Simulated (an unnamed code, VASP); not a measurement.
# KTaO3 in two plane-wave programs

Wanted: the spread between two codes on one cell, functional and k mesh.

Calculated with the unnamed code; plane waves, with VASP 6.6.1 beside it; zone-centre phonons at PBEsol with D3(BJ) and zone-centre phonons at r2SCAN with rVV10.

## Step 1: Starting point

The structure is cubic, space group Pm-3m (No. 221). Conventional cell: a = 3.971 Å, b = 3.971 Å, c = 3.971 Å, α = 90.00°, β = 90.00°, γ = 90.00°. Ta has 6 O at 1.99 Å nearest. Nearest to K lie 12 O at 2.81 Å. Nearest to O lie 2 Ta at 1.99 Å and 4 K at 2.81 Å. Farther neighbours and most contacts between anions are not listed.

Structure file:

```cif
data_structure
_symmetry_space_group_name_H-M 'P 1'
_symmetry_Int_Tables_number 1
_cell_length_a 3.9709
_cell_length_b 3.9709
_cell_length_c 3.9709
_cell_angle_alpha 90.000
_cell_angle_beta 90.000
_cell_angle_gamma 90.000
_cell_volume 62.61
loop_
_atom_site_label
_atom_site_type_symbol
_atom_site_fract_x
_atom_site_fract_y
_atom_site_fract_z
_atom_site_occupancy
Ta1 Ta 0.00000 0.00000 0.00000 1
K2 K 0.50000 0.50000 0.50000 1
O3 O 0.00000 0.00000 0.50000 1
O4 O 0.00000 0.50000 0.00000 1
O5 O 0.50000 0.00000 0.00000 1
```

## Step 2: VASP: zone-centre phonons, PBEsol with D3(BJ)

Second derivatives magnify differences that forces hide, and they need a tight electronic threshold.

Lines of VASP's logs that name or quote its potential files are left out.

Input file INCAR:

```
SYSTEM = KTaO3
PREC = Accurate
ENCUT = 520
EDIFF = 1E-08
NELM = 100
ISMEAR = 0
SIGMA = 0.03
LREAL = .FALSE.
ALGO = Normal
GGA = PS
IVDW = 12
NBANDS = 25
LORBIT = 11
LWAVE = .FALSE.
LCHARG = .FALSE.
KPAR = 4
IBRION = 6
NFREE = 2
POTIM = 0.015
NSW = 1
ISIF = 2
```

Input file POSCAR:

```
KTaO3
1.0
    3.9708861236      0.0000000000      0.0000000000
    0.0000000000      3.9708861236      0.0000000000
    0.0000000000      0.0000000000      3.9708861236
Ta K O
1 1 3
Direct
    0.0000000000      0.0000000000      0.0000000000
    0.5000000000      0.5000000000      0.5000000000
    0.0000000000      0.0000000000      0.5000000000
    0.0000000000      0.5000000000      0.0000000000
    0.5000000000      0.0000000000      0.0000000000
```

Input file KPOINTS:

```
Automatic mesh
0
Gamma
6 6 6
0 0 0
```

Potentials, in the order of the species: Ta_pv, K_sv and O (PBE family, release 64).

Started as:

```console
mpirun -np 4 vasp_std
```

Numbers of over 12 decimals in the logs are rounded to 6 here.

Output:

```text
[banner, memory and clock lines left out]
running    4 mpi-ranks, on    1 nodes
 distrk:  each k-point on    1 cores,    4 groups
 distr:  one band on    1 cores,    1 groups

 POSCAR found type information on POSCAR TaK O
 POSCAR found :  3 types and       5 ions
|                                                                             |
|               ----> ADVICE to this user running VASP <----                  |
|                                                                             |
|     You enforced a specific xc type in the INCAR file but a different       |
|     [... a line on the potential file left out ...]
|     I HOPE YOU KNOW WHAT YOU ARE DOING!                                     |
|                                                                             |

 LDA part: xc-table for (Slater+PW92), standard interpolation
 POSCAR, INCAR and KPOINTS ok, starting setup
 FFT: planning ... GRIDC
 FFT: planning ... GRID_SOFT
 FFT: planning ... GRID
 WAVECAR not read
 entering main loop
       N       E                     dE             d eps       ncg     rms          rms(c)
DAV:   1     0.323726879680E+03    0.32373E+03   -0.21058E+04  1000   0.152E+03
DAV:   2    -0.323313159791E+02   -0.35606E+03   -0.34758E+03  1201   0.431E+02
DAV:   3    -0.499970122786E+02   -0.17666E+02   -0.17603E+02  1405   0.939E+01
DAV:   4    -0.506733258316E+02   -0.67631E+00   -0.67556E+00  1663   0.115E+01
DAV:   5    -0.506787875872E+02   -0.54618E-02   -0.54612E-02  1358   0.897E-01    0.348E+01
DAV:   6    -0.431460722119E+02    0.75327E+01   -0.35299E+01  1271   0.409E+01    0.141E+01
DAV:   7    -0.429864690284E+02    0.15960E+00   -0.20260E+00  1251   0.909E+00    0.933E+00
DAV:   8    -0.429213207813E+02    0.65148E-01   -0.35997E-01  1344   0.501E+00    0.201E+00
DAV:   9    -0.429105627619E+02    0.10758E-01   -0.29136E-02  1271   0.129E+00    0.262E-01
DAV:  10    -0.429095450528E+02    0.10177E-02   -0.93231E-03  1421   0.656E-01    0.496E-02
DAV:  11    -0.429095576606E+02   -0.12608E-04   -0.49397E-04  1342   0.155E-01    0.285E-02
DAV:  12    -0.429095786627E+02   -0.21002E-04   -0.38444E-05  1510   0.492E-02    0.753E-03
DAV:  13    -0.429095775278E+02    0.11348E-05   -0.45323E-06  1286   0.167E-02    0.544E-03
DAV:  14    -0.429095773963E+02    0.13149E-06   -0.92813E-07  1342   0.594E-03    0.159E-03
DAV:  15    -0.429095774358E+02   -0.39492E-07   -0.11960E-07  1286   0.248E-03    0.530E-04
DAV:  16    -0.429095773936E+02    0.42260E-07   -0.17407E-08  1031   0.994E-04    0.138E-04
DAV:  17    -0.429095773895E+02    0.40486E-08   -0.12952E-09   794   0.284E-04
   1 F= -.44072111E+02 E0= -.44072111E+02  d E =-.347567E-12
[... from here on, the cycles between the ionic steps are left out ...]
   2 F= -.44071746E+02 E0= -.44071746E+02  d E =-.312836E-35
   3 F= -.44071746E+02 E0= -.44071746E+02  d E =-.478036E-30
   4 F= -.44071651E+02 E0= -.44071651E+02  d E =-.915805E-28
   5 F= -.44071651E+02 E0= -.44071651E+02  d E =-.860428E-27
   6 F= -.44071613E+02 E0= -.44071613E+02  d E =-.255284E-26
   7 F= -.44071613E+02 E0= -.44071613E+02  d E =-.333558E-26
   8 F= -.44070587E+02 E0= -.44070587E+02  d E =-.371297E-26
 Finite differences progress:
  Degree of freedom:   4/  4
  Displacement:        1/  2
  Total:               7/  8
 bond charge predicted
       N       E                     dE             d eps       ncg     rms          rms(c)
DAV:   1    -0.429067189621E+02    0.13348E-02   -0.40541E+00  2005   0.108E+01    0.326E-01
DAV:   2    -0.429088578906E+02   -0.21389E-02   -0.51355E-02  2353   0.131E+00    0.166E-01
DAV:   3    -0.429080603904E+02    0.79750E-03   -0.29712E-03  2508   0.345E-01    0.669E-02
DAV:   4    -0.429080586773E+02    0.17132E-05   -0.42361E-04  2472   0.119E-01    0.348E-02
DAV:   5    -0.429080547408E+02    0.39365E-05   -0.15543E-05  2589   0.294E-02    0.155E-02
DAV:   6    -0.429080538396E+02    0.90120E-06   -0.30410E-06  2537   0.141E-02    0.358E-03
DAV:   7    -0.429080537647E+02    0.74880E-07   -0.56947E-07  2448   0.528E-03    0.135E-03
DAV:   8    -0.429080537760E+02   -0.11294E-07   -0.83052E-08  2596   0.207E-03    0.488E-04
DAV:   9    -0.429080537795E+02   -0.35125E-08   -0.11819E-08  1931   0.732E-04
   9 F= -.44070587E+02 E0= -.44070587E+02  d E =-.375432E-26
 Finite differences progress:
  Degree of freedom:   4/  4
  Displacement:        2/  2
  Total:               8/  8
```

OUTCAR, selected parts (step 2):

```text
ion  position               nearest neighbor table
   1  0.000  0.000  0.000-   3 1.99   4 1.99   5 1.99   3 1.99   4 1.99   5 1.99   2 3.44   2 3.44
                             2 3.44   2 3.44   2 3.44   2 3.44   2 3.44   2 3.44
   2  0.500  0.500  0.500-   3 2.81   4 2.81   5 2.81   4 2.81   5 2.81   3 2.81   5 2.81   5 2.81
                             3 2.81   4 2.81   4 2.81   3 2.81   1 3.44   1 3.44   1 3.44   1 3.44
   3  0.000  0.000  0.500-   1 1.99   1 1.99   2 2.81   2 2.81   2 2.81   2 2.81
   4  0.000  0.500  0.000-   1 1.99   1 1.99   2 2.81   2 2.81   2 2.81   2 2.81
   5  0.500  0.000  0.000-   1 1.99   1 1.99   2 2.81   2 2.81   2 2.81   2 2.81

  LATTYP: Found a simple cubic cell.
 ALAT       =     3.9708861236

 Subroutine GETGRP returns: Found 48 space group operations
 (whereof 48 operations were pure point group operations)

The static configuration has the point symmetry O_h .

 Found     20 irreducible k-points:

   k-points           NKPTS =     20   k-points in BZ     NKDIM =     20   number of bands    NBANDS=     25

   dimension x,y,z NGX =    30 NGY =   30 NGZ =   30
   dimension x,y,z NGXF=    60 NGYF=   60 NGZF=   60

   ENCUT  =  520.0 eV  38.22 Ry    6.18 a.u.   7.38  7.38  7.38*2*pi/ulx,y,z

   NELECT =      38.0000    total number of electrons

 k-points in reciprocal lattice and weights: Automatic mesh
   0.00000000  0.00000000  0.00000000       0.005
   0.16666667  0.00000000  0.00000000       0.028
   0.33333333  0.00000000  0.00000000       0.028
   0.50000000  0.00000000  0.00000000       0.014
   0.16666667  0.16666667  0.00000000       0.056
   0.33333333  0.16666667  0.00000000       0.111
   0.50000000  0.16666667  0.00000000       0.056
   0.33333333  0.33333333  0.00000000       0.056
   0.50000000  0.33333333  0.00000000       0.056
[...]
0.50000000  0.50000000  0.33333333       0.028
   0.50000000  0.50000000  0.50000000       0.005

 Edisp (eV)   -1.16253

 average (electrostatic) potential at core
       1 -40.2993       2 -32.4337       3 -71.7778       4 -71.7755       5 -71.7755

 E-fermi :   1.9713

 k-point     1 :       0.0000    0.0000    0.0000
  band No.  band energies     occupation
    ...
     15       0.6571      2.00000
     16       0.6593      2.00000
     17       1.1357      2.00000
     18       1.1363      2.00000
     19       1.1363      2.00000
     20       3.8625      0.00000
     21       3.8648      0.00000
     22       3.8648      0.00000
     23       8.3004      0.00000
     24       8.6639      0.00000
    ...

 k-point     2 :       0.1667    0.0000    0.0000
  band No.  band energies     occupation
    ...
     15       0.2459      2.00000
     16       0.4349      2.00000
     17       0.5297      2.00000
     18       1.0177      2.00000
     19       1.0187      2.00000
     20       3.9055      0.00000
     21       4.6926      0.00000
     22       4.6935      0.00000
     23       8.6799      0.00000
     24       8.7529      0.00000
    ...

 k-point     3 :       0.3333    0.0000    0.0000
  band No.  band energies     occupation
    ...
     15      -0.3734      2.00000
     16      -0.2303      2.00000
     17       0.2871      2.00000
     18       0.9319      2.00000
     19       0.9328      2.00000
     20       3.9897      0.00000
     21       6.1138      0.00000
     22       6.1139      0.00000
     23       8.6997      0.00000
     24       9.6883      0.00000
    ...

 POSITION                                       TOTAL-FORCE (eV/Angst)
 -----------------------------------------------------------------------------------
      0.00000      0.00000      0.00000        -0.000000      0.000000     -0.032816
      1.98544      1.98544      1.98544        -0.000000      0.000000     -0.010624
      0.00000      0.00000      1.97044         0.000000      0.000000      0.203721
      0.00000      1.98544      0.00000        -0.000000      0.000000     -0.080141
      1.98544      0.00000      0.00000        -0.000000      0.000000     -0.080141
 -----------------------------------------------------------------------------------
    total drift:                               -0.000000     -0.000000     -0.000274

  FREE ENERGIE OF THE ION-ELECTRON SYSTEM (eV)
  ---------------------------------------------------
  free  energy   TOTEN  =       -44.0705870220 eV

  energy  without entropy=      -44.0705870220  energy(sigma->0) =      -44.07058702

 Eigenvectors and eigenvalues of the dynamical matrix
 ----------------------------------------------------

   1 f  =   16.610567 THz   104.367269 2PiTHz  554.068865 cm-1    68.695753 meV
             X         Y         Z           dx          dy          dz
      0.000000  0.000000  0.000000    -0.000000   -0.000000   -0.039128
      1.985443  1.985443  1.985443    -0.000000   -0.000000   -0.008671
      0.000000  0.000000  1.985443    -0.000000   -0.000000    0.861194
      0.000000  1.985443  0.000000    -0.000000    0.000000   -0.358286
      1.985443  0.000000  0.000000     0.000000   -0.000000   -0.358286

   2 f  =   16.610567 THz   104.367269 2PiTHz  554.068865 cm-1    68.695753 meV
             X         Y         Z           dx          dy          dz
      0.000000  0.000000  0.000000     0.017614   -0.034939    0.000000
      1.985443  1.985443  1.985443     0.003903   -0.007743   -0.000000
      0.000000  0.000000  1.985443     0.161287   -0.319931    0.000000
      0.000000  1.985443  0.000000     0.161287    0.769001    0.000000
      1.985443  0.000000  0.000000    -0.387676   -0.319931   -0.000000

   3 f  =   16.610567 THz   104.367269 2PiTHz  554.068865 cm-1    68.695753 meV
             X         Y         Z           dx          dy          dz
      0.000000  0.000000  0.000000    -0.034939   -0.017614    0.000000
      1.985443  1.985443  1.985443    -0.007743   -0.003903   -0.000000
      0.000000  0.000000  1.985443    -0.319931   -0.161287   -0.000000
      0.000000  1.985443  0.000000    -0.319931    0.387676    0.000000
      1.985443  0.000000  0.000000     0.769001   -0.161287    0.000000

   4 f  =    7.482175 THz    47.011892 2PiTHz  249.578493 cm-1    30.943775 meV
             X         Y         Z           dx          dy          dz
      0.000000  0.000000  0.000000     0.000000    0.000000   -0.000000
      1.985443  1.985443  1.985443     0.000000    0.000000    0.000000
      0.000000  0.000000  1.985443     0.429126   -0.561345   -0.000000
      0.000000  1.985443  0.000000    -0.429126   -0.000000   -0.027254
      1.985443  0.000000  0.000000    -0.000000    0.561345    0.027254

   5 f  =    7.482175 THz    47.011892 2PiTHz  249.578493 cm-1    30.943775 meV
             X         Y         Z           dx          dy          dz
      0.000000  0.000000  0.000000     0.000000   -0.000000    0.000000
      1.985443  1.985443  1.985443    -0.000000    0.000000    0.000000
      0.000000  0.000000  1.985443     0.561728    0.429488   -0.000000
      0.000000  1.985443  0.000000    -0.561728   -0.000000   -0.001431
      1.985443  0.000000  0.000000     0.000000   -0.429488    0.001431

   6 f  =    7.482175 THz    47.011892 2PiTHz  249.578493 cm-1    30.943775 meV
             X         Y         Z           dx          dy          dz
      0.000000  0.000000  0.000000     0.000000    0.000000   -0.000000
      1.985443  1.985443  1.985443     0.000000    0.000000    0.000000
      0.000000  0.000000  1.985443     0.017690   -0.020782   -0.000000
      0.000000  1.985443  0.000000    -0.017690   -0.000000    0.706580
      1.985443  0.000000  0.000000    -0.000000    0.020782   -0.706580

   7 f  =    5.610933 THz    35.254529 2PiTHz  187.160567 cm-1    23.204942 meV
             X         Y         Z           dx          dy          dz
      0.000000  0.000000  0.000000    -0.161591   -0.093552   -0.078886
      1.985443  1.985443  1.985443     0.709193    0.410583    0.346214
      0.000000  0.000000  1.985443    -0.198790   -0.115088   -0.080847
      0.000000  1.985443  0.000000    -0.198790   -0.095878   -0.097045
      1.985443  0.000000  0.000000    -0.165608   -0.115088   -0.097045

   8 f  =    5.610933 THz    35.254529 2PiTHz  187.160567 cm-1    23.204942 meV
             X         Y         Z           dx          dy          dz
      0.000000  0.000000  0.000000     0.103528   -0.174179   -0.005505
      1.985443  1.985443  1.985443    -0.454363    0.764440    0.024162
      0.000000  0.000000  1.985443     0.127360   -0.214276   -0.005642
      0.000000  1.985443  0.000000     0.127360   -0.178509   -0.006773
      1.985443  0.000000  0.000000     0.106101   -0.214276   -0.006773

   9 f  =    5.610933 THz    35.254529 2PiTHz  187.160567 cm-1    23.204942 meV
             X         Y         Z           dx          dy          dz
      0.000000  0.000000  0.000000    -0.065246   -0.044679    0.186637
      1.985443  1.985443  1.985443     0.286351    0.196090   -0.819115
      0.000000  0.000000  1.985443    -0.080266   -0.054965    0.191277
      0.000000  1.985443  0.000000    -0.080266   -0.045790    0.229602
      1.985443  0.000000  0.000000    -0.066868   -0.054965    0.229602

  10 f  =    3.094736 THz    19.444800 2PiTHz  103.229281 cm-1    12.798794 meV
             X         Y         Z           dx          dy          dz
      0.000000  0.000000  0.000000     0.435052    0.306412   -0.053741
      1.985443  1.985443  1.985443    -0.202912   -0.142913    0.025065
      0.000000  0.000000  1.985443    -0.405582   -0.285656    0.039497
      0.000000  1.985443  0.000000    -0.405582   -0.225203    0.050100
      1.985443  0.000000  0.000000    -0.319749   -0.285656    0.050100

  11 f  =    3.094736 THz    19.444800 2PiTHz  103.229281 cm-1    12.798794 meV
             X         Y         Z           dx          dy          dz
      0.000000  0.000000  0.000000     0.308571   -0.436774    0.007660
      1.985443  1.985443  1.985443    -0.143920    0.203715   -0.003572
      0.000000  0.000000  1.985443    -0.287669    0.407187   -0.005630
      0.000000  1.985443  0.000000    -0.287669    0.321014   -0.007141
      1.985443  0.000000  0.000000    -0.226790    0.407187   -0.007141

  12 f  =    3.094736 THz    19.444800 2PiTHz  103.229281 cm-1    12.798794 meV
             X         Y         Z           dx          dy          dz
      0.000000  0.000000  0.000000     0.039499    0.037236    0.532071
      1.985443  1.985443  1.985443    -0.018423   -0.017367   -0.248163
      0.000000  0.000000  1.985443    -0.036824   -0.034714   -0.391055
      0.000000  1.985443  0.000000    -0.036824   -0.027367   -0.496029
      1.985443  0.000000  0.000000    -0.029031   -0.034714   -0.496029

  13 f/i=    0.014463 THz     0.090876 2PiTHz    0.482447 cm-1     0.059816 meV
             X         Y         Z           dx          dy          dz
      0.000000  0.000000  0.000000     0.000411   -0.000169    0.819351
      1.985443  1.985443  1.985443     0.000192   -0.000079    0.382494
      0.000000  0.000000  1.985443     0.000124   -0.000051    0.246321
      0.000000  1.985443  0.000000     0.000124   -0.000051    0.246666
      1.985443  0.000000  0.000000     0.000124   -0.000051    0.246666

  14 f/i=    0.014463 THz     0.090876 2PiTHz    0.482447 cm-1     0.059816 meV
             X         Y         Z           dx          dy          dz
      0.000000  0.000000  0.000000     0.752327   -0.324562   -0.000444
      1.985443  1.985443  1.985443     0.351206   -0.151514   -0.000207
      0.000000  0.000000  1.985443     0.226489   -0.097710   -0.000134
      0.000000  1.985443  0.000000     0.226489   -0.097573   -0.000134
      1.985443  0.000000  0.000000     0.226171   -0.097710   -0.000134

  15 f/i=    0.014463 THz     0.090876 2PiTHz    0.482447 cm-1     0.059816 meV
             X         Y         Z           dx          dy          dz
      0.000000  0.000000  0.000000     0.324562    0.752327   -0.000008
      1.985443  1.985443  1.985443     0.151514    0.351206   -0.000004
      0.000000  0.000000  1.985443     0.097710    0.226489   -0.000002
      0.000000  1.985443  0.000000     0.097710    0.226172   -0.000002
      1.985443  0.000000  0.000000     0.097573    0.226489   -0.000002

 ELASTIC MODULI CONTR FROM IONIC RELAXATION (kBar)
 Direction    XX          YY          ZZ          XY          YZ          ZX
 --------------------------------------------------------------------------------
 XX           0.0000      0.0000      0.0000      0.0000      0.0000      0.0000
 YY           0.0000      0.0000      0.0000      0.0000      0.0000      0.0000
 ZZ           0.0000      0.0000      0.0000      0.0000      0.0000      0.0000
 XY           0.0000      0.0000      0.0000      0.0000      0.0000      0.0000
 YZ           0.0000      0.0000      0.0000      0.0000      0.0000      0.0000
 ZX           0.0000      0.0000      0.0000      0.0000      0.0000      0.0000
 --------------------------------------------------------------------------------

 total charge
# of ion       s       p       d       tot
------------------------------------------
    1        0.354   6.372   2.094   8.819
    2        1.961   5.588   0.051   7.599
    3        1.559   3.509   0.000   5.067
    4        1.559   3.509   0.000   5.067
    5        1.559   3.509   0.000   5.067
--------------------------------------------------
tot          6.990  22.486   2.145  31.621

[... 3 further parts left out ...]
```

CONTCAR:

```
KTaO3
   1.00000000000000
     3.9708861236000002    0.0000000000000000    0.0000000000000000
     0.0000000000000000    3.9708861236000002    0.0000000000000000
     0.0000000000000000    0.0000000000000000    3.9708861236000002
  Ta              K               O
     1     1     3
Direct
     0.0000000000000000    0.0000000000000000    0.0000000000000000
     0.5000000000000000    0.5000000000000000    0.5000000000000000
     0.0000000000000000    0.0000000000000000    0.4962225056239082
     0.0000000000000000    0.5000000000000000    0.0000000000000000
     0.5000000000000000    0.0000000000000000    0.0000000000000000
```

[end of part 1 of 2]

[Lines on the potential files, build, host, timing and source positions are cut from VASP's logs without a mark.]

[Logs are printed without paths, hosts, clocks, repeated set-up lines and the standing remarks that a program may print on its own settings, such as how far it seeks lower states.]

[Hosts, paths, dates, database ids (printed as entryN), source tags and the programs' standing remarks are cut or masked in the printed files.]
